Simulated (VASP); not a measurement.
A run of VASP 6.6.1 is set up as follows.

The input INCAR:

```
SYSTEM = MgAu
  PREC = Accurate
  ENCUT = 520
  EDIFF = 1E-6
  ISMEAR = 0
  SIGMA = 0.1
  LREAL = .FALSE.
  LASPH = .TRUE.
  NELM = 100
  ALGO = Normal
  ISIF = 2
  LWAVE = .FALSE.
  LCHARG = .FALSE.
  GGA = PE
  NBANDS = 14
```

KPOINTS

```
regular mesh
0
G
  6 6 6
  0 0 0
```

File POSCAR:

```
MgAu
1.0
    3.2735390700      0.0000000000      0.0000000000
    0.0000000000      3.2735390700      0.0000000000
    0.0000000000      0.0000000000      3.2735390700
Mg Au
1 1
Direct
    0.5000000000      0.5000000000      0.5000000000
    0.0000000000      0.0000000000      0.0000000000
```

Potentials or basis: VASP PAW PBE potentials, release 64 (Mg, Au).

The run is started by

```bash
$ cat potpaw_PBE.64/Mg/POTCAR potpaw_PBE.64/Au/POTCAR > POTCAR
$ mpirun -np 1 vasp_std > vasp.out
```

(1) Estimate the band gap on the k mesh.

(2) Predict the pressure.

Answers

(1) none (metal or under the smearing width).

(2) 2.6 GPa.

The PBE single point behind this (2 atoms in its input) took 4.6 s (wall time) on one MPI rank of Intel Xeon Platinum 8488C (Sapphire Rapids). The host was shared, so the time is rough.
